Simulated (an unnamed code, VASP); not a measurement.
# Cross-check of Pm2O3 between VASP and the unnamed code

Aim: how closely do two programs agree when they are given the same cell, functional and k mesh? The cell is taken from a series of runs on this material, whose earlier steps may have relaxed, scaled, displaced or heated it; both programs get it as it stands.

Method: plane waves, with VASP 6.6.1 beside it; PBEsol, in the unnamed code.

**1. The starting structure**

The structure is trigonal, space group P-3m1 (No. 164). The conventional cell has a = 3.774 Å, b = 3.774 Å, c = 5.898 Å, α = 90.00°, β = 90.00°, γ = 120.00°. Nearest to Pm lie 7 O at 2.27 to 2.62 Å. Nearest to O lie 4 Pm at 2.27 to 2.34 Å. Nearest to O lie 6 Pm at 2.62 Å. Farther neighbours and most contacts between anions are not listed.

Coordinates:

```
Pm O
1.0
     3.77416    0.00000    0.00000
    -1.88708    3.26851    0.00000
     0.00000    0.00000    5.89815
Pm O
2 3
Cartesian
  1.8871 1.0895 1.4874
  0.0000 2.1790 4.4107
  0.0000 2.1790 0.8562
  0.0000 0.0000 2.9491
  1.8871 1.0895 5.0419
```

**2. VASP: zone-centre phonons, PBEsol**

Second derivatives magnify differences that forces hide, and they need a tight electronic threshold.

Lines of VASP's logs that name or quote its potential files are left out.

Contents of INCAR:

```
SYSTEM = Pm2O3
PREC = Accurate
ENCUT = 600
EDIFF = 1E-08
NELM = 200
ISMEAR = 0
SIGMA = 0.01
LREAL = .FALSE.
ALGO = Normal
GGA = PS
NBANDS = 30
LASPH = .TRUE.
LORBIT = 11
LWAVE = .FALSE.
LCHARG = .FALSE.
ISIF = 2
IBRION = 8
LEPSILON = .TRUE.
GGA_COMPAT = .FALSE.
EFERMI = MIDGAP
LMAXMIX = 6
KPAR = 2
```

Contents of POSCAR:

```
Pm2O3
1.0
    3.7741560143      0.0000000000      0.0000000000
   -1.8870780046      3.2685149877      0.0000000000
    0.0000000000      0.0000000000      5.8981525220
Pm O
2 3
Direct
    0.6666666667      0.3333333333      0.2521843065
    0.3333333333      0.6666666667      0.7478156935
    0.3333333333      0.6666666667      0.1451690851
    0.0000000000      0.0000000000      0.5000000000
    0.6666666667      0.3333333333      0.8548309149
```

Contents of KPOINTS:

```
Automatic mesh
0
Gamma
6 6 4
0 0 0
```

Potentials, in the order of the species: Pm and O (PBE family, release 64).

Run with:

```bash
mpirun -np 2 vasp_std
```

Numbers of over 12 decimals in the logs are rounded to 6 here.

The log of the run:

```text
[banner, memory and clock lines left out]
running    2 mpi-ranks, on    1 nodes
 distrk:  each k-point on    1 cores,    2 groups
 distr:  one band on    1 cores,    1 groups

 POSCAR found type information on POSCAR PmO
 POSCAR found :  2 types and       5 ions
|                                                                             |
|               ----> ADVICE to this user running VASP <----                  |
|                                                                             |
|     You enforced a specific xc type in the INCAR file but a different       |
|     [... a line on the potential file left out ...]
|     I HOPE YOU KNOW WHAT YOU ARE DOING!                                     |
|                                                                             |

 LDA part: xc-table for (Slater+PW92), standard interpolation
 POSCAR, INCAR and KPOINTS ok, starting setup
 FFT: planning ... GRIDC
 FFT: planning ... GRID_SOFT
 FFT: planning ... GRID
 WAVECAR not read
 entering main loop
       N       E                     dE             d eps       ncg     rms          rms(c)
DAV:   1     0.611684004527E+03    0.61168E+03   -0.23259E+04  1480   0.305E+03
DAV:   2     0.113788937619E+03   -0.49790E+03   -0.46748E+03  1760   0.482E+02
DAV:   3    -0.357313332010E+02   -0.14952E+03   -0.14614E+03  2268   0.267E+02
DAV:   4    -0.505576203891E+02   -0.14826E+02   -0.14412E+02  2442   0.907E+01
DAV:   5    -0.520951700464E+02   -0.15375E+01   -0.14795E+01  2496   0.275E+01    0.480E+01
DAV:   6    -0.935365583113E+02   -0.41441E+02   -0.50233E+02  2338   0.153E+02    0.118E+02
DAV:   7    -0.387572190680E+02    0.54779E+02   -0.65579E+02  2514   0.157E+02    0.443E+01
DAV:   8    -0.488901459222E+02   -0.10133E+02   -0.99178E+01  2348   0.576E+01    0.338E+01
DAV:   9    -0.439130595751E+02    0.49771E+01   -0.25084E+01  2432   0.374E+01    0.206E+01
DAV:  10    -0.434086054142E+02    0.50445E+00   -0.39777E+00  2784   0.146E+01    0.229E+01
DAV:  11    -0.432347874487E+02    0.17382E+00   -0.82591E-01  2728   0.728E+00    0.223E+01
DAV:  12    -0.431177611208E+02    0.11703E+00   -0.10691E+00  2704   0.955E+00    0.225E+01
DAV:  13    -0.435142616777E+02   -0.39650E+00   -0.38420E+00  2376   0.195E+01    0.241E+01
DAV:  14    -0.435675530214E+02   -0.53291E-01   -0.20482E-01  2800   0.345E+00    0.252E+01
[...]
DAV:  34    -0.426291446918E+02    0.12568E-04   -0.10019E-05  2402   0.272E-02    0.127E-01
DAV:  35    -0.426291191805E+02    0.25511E-04   -0.35325E-05  2272   0.645E-02    0.436E-02
DAV:  36    -0.426291115697E+02    0.76107E-05   -0.14045E-05  2768   0.346E-02    0.336E-02
DAV:  37    -0.426291090822E+02    0.24875E-05   -0.18550E-06  2702   0.133E-02    0.303E-02
DAV:  38    -0.426291030582E+02    0.60240E-05   -0.91101E-06  2470   0.299E-02    0.193E-02
DAV:  39    -0.426290992362E+02    0.38220E-05   -0.11981E-05  2722   0.340E-02    0.139E-02
DAV:  40    -0.426290989571E+02    0.27908E-06   -0.71476E-07  2552   0.690E-03    0.105E-02
DAV:  41    -0.426290985575E+02    0.39957E-06   -0.11489E-06  2476   0.112E-02    0.438E-03
[...]
RMM:  25    -0.367007396878E+00   -0.17510E-06   -0.40984E-06 11065   0.321E-03    0.191E-03
RMM:  26    -0.367006512208E+00    0.88467E-06   -0.54099E-06 10416   0.312E-03    0.420E-03
RMM:  27    -0.367007191604E+00   -0.67940E-06   -0.31949E-06 10465   0.276E-03    0.408E-03
RMM:  28    -0.367007582461E+00   -0.39086E-06   -0.31704E-06 10520   0.252E-03    0.439E-03
RMM:  29    -0.367007675668E+00   -0.93207E-07   -0.18179E-06 10527   0.237E-03    0.473E-03
 first order change of Fermi-energy   0.22007E-03
 force on displaced ion       3 direction 1 :  -7.847   0.051   0.010
 Born effective charge ion    3 direction 1 :   5.562   2.501  -0.030
 Linear response progress:
  Degree of freedom:   4/  6
       N       E                     dE             d eps       ncg     rms          rms(c)
RMM:   1    -0.387691887419E+00   -0.38769E+00    0.16816E-01  3384   0.288E+00
RMM:   2    -0.371275461325E+00    0.16416E-01   -0.20524E-02  2160   0.108E+00    0.690E-01
RMM:   3    -0.328914526958E+01   -0.29179E+01   -0.16278E+00  3313   0.572E+00    0.106E+02
RMM:   4    -0.378900745556E+00    0.29102E+01   -0.48943E-01  3289   0.631E+00    0.331E+00
RMM:   5    -0.376238436977E+00    0.26623E-02   -0.99357E-03  2328   0.115E+00    0.504E-01
RMM:   6    -0.375997679549E+00    0.24076E-03   -0.23554E-03  2321   0.386E-01    0.562E-01
RMM:   7    -0.376747922654E+00   -0.75024E-03   -0.10795E-03  2228   0.231E-01    0.109E+00
RMM:   8    -0.377154081519E+00   -0.40616E-03   -0.11469E-03  2729   0.200E-01    0.909E-01
RMM:   9    -0.376733874290E+00    0.42021E-03   -0.61665E-04  2683   0.137E-01    0.395E-01
RMM:  10    -0.376689050939E+00    0.44823E-04   -0.54075E-04  3126   0.732E-02    0.121E-01
RMM:  11    -0.376703218534E+00   -0.14168E-04   -0.30969E-04  3222   0.412E-02    0.325E-02
RMM:  12    -0.376729236021E+00   -0.26017E-04   -0.27496E-04  3248   0.301E-02    0.420E-02
RMM:  13    -0.376745621677E+00   -0.16386E-04   -0.14473E-04  3418   0.210E-02    0.717E-02
RMM:  14    -0.376767663450E+00   -0.22042E-04   -0.14929E-04  3406   0.164E-02    0.569E-02
RMM:  15    -0.376782853012E+00   -0.15190E-04   -0.96530E-05  3315   0.138E-02    0.290E-03
RMM:  16    -0.376792640401E+00   -0.97874E-05   -0.80324E-05  3316   0.122E-02    0.167E-02
RMM:  17    -0.376798832053E+00   -0.61917E-05   -0.62466E-05  3559   0.969E-03    0.231E-02
RMM:  18    -0.376801545393E+00   -0.27133E-05   -0.47679E-05  3179   0.882E-03    0.365E-02
RMM:  19    -0.376806497957E+00   -0.49526E-05   -0.35910E-05  3365   0.755E-03    0.371E-02
RMM:  20    -0.376807265166E+00   -0.76721E-06   -0.26103E-05  3222   0.682E-03    0.470E-02
RMM:  21    -0.376811244100E+00   -0.39789E-05   -0.19295E-05  3154   0.610E-03    0.430E-02
 first order change of Fermi-energy   0.30513E-01
 force on displaced ion       3 direction 3 :   0.000  -0.000  -7.501
 Born effective charge ion    3 direction 3 :   0.000   0.000   2.073
 Linear response progress:
  Degree of freedom:   5/  6
       N       E                     dE             d eps       ncg     rms          rms(c)
RMM:   1    -0.367302386909E+00   -0.36730E+00    0.20812E-01  6537   0.243E+00
RMM:   2    -0.358995247830E+00    0.83071E-02   -0.17671E-02  4645   0.761E-01    0.140E-01
RMM:   3    -0.361974886708E+00   -0.29796E-02   -0.11621E-02  5670   0.272E-01    0.266E-01
RMM:   4    -0.362182537175E+00   -0.20765E-03   -0.16850E-03  7002   0.108E-01    0.254E-01
RMM:   5    -0.362269738229E+00   -0.87201E-04   -0.53435E-04  7190   0.544E-02    0.273E-01
RMM:   6    -0.362472743578E+00   -0.20301E-03   -0.20754E-04  6271   0.639E-02    0.335E-01
RMM:   7    -0.363111974453E+00   -0.63923E-03   -0.33027E-04  6252   0.114E-01    0.332E-01
RMM:   8    -0.363767328921E+00   -0.65535E-03   -0.33844E-04  6514   0.109E-01    0.421E-01
RMM:   9    -0.364673130599E+00   -0.90580E-03   -0.40046E-04  7151   0.124E-01    0.530E-01
RMM:  10    -0.365630233410E+00   -0.95710E-03   -0.37980E-04  7118   0.104E-01    0.640E-01
RMM:  11    -0.363649544328E+00    0.19807E-02   -0.31176E-03  8391   0.447E-01    0.182E-01
RMM:  12    -0.365027015291E+00   -0.13775E-02   -0.92308E-04  7936   0.214E-01    0.268E-01
RMM:  13    -0.363670281990E+00    0.13567E-02   -0.38960E-04  6739   0.159E-01    0.101E-01
RMM:  14    -0.363382993414E+00    0.28729E-03   -0.25923E-04  6338   0.126E-01    0.131E-01
[...]
RMM:  29    -0.363483134919E+00    0.18605E-06   -0.56683E-07  6558   0.161E-03    0.356E-04
RMM:  30    -0.363483189858E+00   -0.54939E-07   -0.36794E-07  6652   0.144E-03    0.430E-04
RMM:  31    -0.363483117655E+00    0.72203E-07   -0.30520E-07  6671   0.132E-03    0.550E-04
RMM:  32    -0.363483139979E+00   -0.22324E-07   -0.30695E-07  6550   0.127E-03    0.623E-04
RMM:  33    -0.363483136236E+00    0.37432E-08   -0.11847E-07  6599   0.121E-03    0.689E-04
RMM:  34    -0.363482952872E+00    0.18336E-06   -0.23723E-07  6460   0.119E-03    0.718E-04
RMM:  35    -0.363482945072E+00    0.78004E-08   -0.13049E-07  6450   0.115E-03    0.781E-04
RMM:  36    -0.363482750362E+00    0.19471E-06   -0.12198E-07  6268   0.113E-03    0.775E-04
 first order change of Fermi-energy  -0.67024E-03
 force on displaced ion       4 direction 1 :  -2.358   0.000   0.000
 Born effective charge ion    4 direction 1 :   2.510   0.000   0.000
 Linear response progress:
  Degree of freedom:   6/  6
       N       E                     dE             d eps       ncg     rms          rms(c)
RMM:   1    -0.378391247661E+00   -0.37839E+00    0.20865E-01  3233   0.240E+00
RMM:   2    -0.370627540592E+00    0.77637E-02   -0.15995E-02  2269   0.773E-01    0.244E-01
RMM:   3    -0.565480684343E+00   -0.19485E+00   -0.11643E-01  2991   0.149E+00    0.273E+01
RMM:   4    -0.374097305462E+00    0.19138E+00   -0.35974E-02  2981   0.170E+00    0.194E+00
RMM:   5    -0.376863277396E+00   -0.27660E-02   -0.34632E-03  2476   0.541E-01    0.158E+00
RMM:   6    -0.374158269427E+00    0.27050E-02   -0.11749E-03  2281   0.321E-01    0.120E+00
RMM:   7    -0.374522915689E+00   -0.36465E-03   -0.82508E-04  2478   0.158E-01    0.764E-01
RMM:   8    -0.374788692906E+00   -0.26578E-03   -0.84699E-04  2800   0.160E-01    0.283E-01
RMM:   9    -0.374472095121E+00    0.31660E-03   -0.44781E-04  2731   0.117E-01    0.475E-02
RMM:  10    -0.374379711089E+00    0.92384E-04   -0.31317E-04  3140   0.488E-02    0.442E-02
RMM:  11    -0.374402135174E+00   -0.22424E-04   -0.21944E-04  3247   0.291E-02    0.199E-02
RMM:  12    -0.374425002617E+00   -0.22867E-04   -0.13662E-04  3404   0.200E-02    0.470E-02
RMM:  13    -0.374449416230E+00   -0.24414E-04   -0.12227E-04  3074   0.204E-02    0.513E-02
RMM:  14    -0.374466311367E+00   -0.16895E-04   -0.88209E-05  3208   0.171E-02    0.675E-03
[...]
RMM:  25    -0.374521231885E+00   -0.48218E-05   -0.77269E-06  3251   0.339E-03    0.190E-03
RMM:  26    -0.374521799047E+00   -0.56716E-06   -0.42660E-06  3308   0.280E-03    0.256E-03
RMM:  27    -0.374522370302E+00   -0.57126E-06   -0.51467E-06  3425   0.246E-03    0.356E-03
RMM:  28    -0.374522136023E+00    0.23428E-06   -0.34272E-06  3204   0.233E-03    0.488E-03
RMM:  29    -0.374522935581E+00   -0.79956E-06   -0.38013E-06  3259   0.210E-03    0.515E-03
RMM:  30    -0.374523472742E+00   -0.53716E-06   -0.21742E-06  3262   0.197E-03    0.523E-03
RMM:  31    -0.374523472459E+00    0.28300E-09   -0.28271E-06  3282   0.185E-03    0.599E-03
RMM:  32    -0.374524286000E+00   -0.81354E-06   -0.20682E-06  3308   0.178E-03    0.568E-03
 first order change of Fermi-energy   0.29670E-02
 force on displaced ion       4 direction 3 :   0.000  -0.000  -4.170
 Born effective charge ion    4 direction 3 :   0.000   0.000   1.144
 Born effective charges drift removed
 Linear response finished
```

(Continued in part 2 of 3.)

[Lines on the potential files, build, host, timing and source positions are cut from VASP's logs without a mark.]

[Logs are printed without paths, hosts, clocks, repeated set-up lines and the standing remarks that a program may print on its own settings, such as how far it seeks lower states.]

[Hosts, paths, dates, database ids (printed as entryN), source tags and the programs' standing remarks are cut or masked in the printed files.]

[VASP runs that did not converge can be left out without a line of their own.]
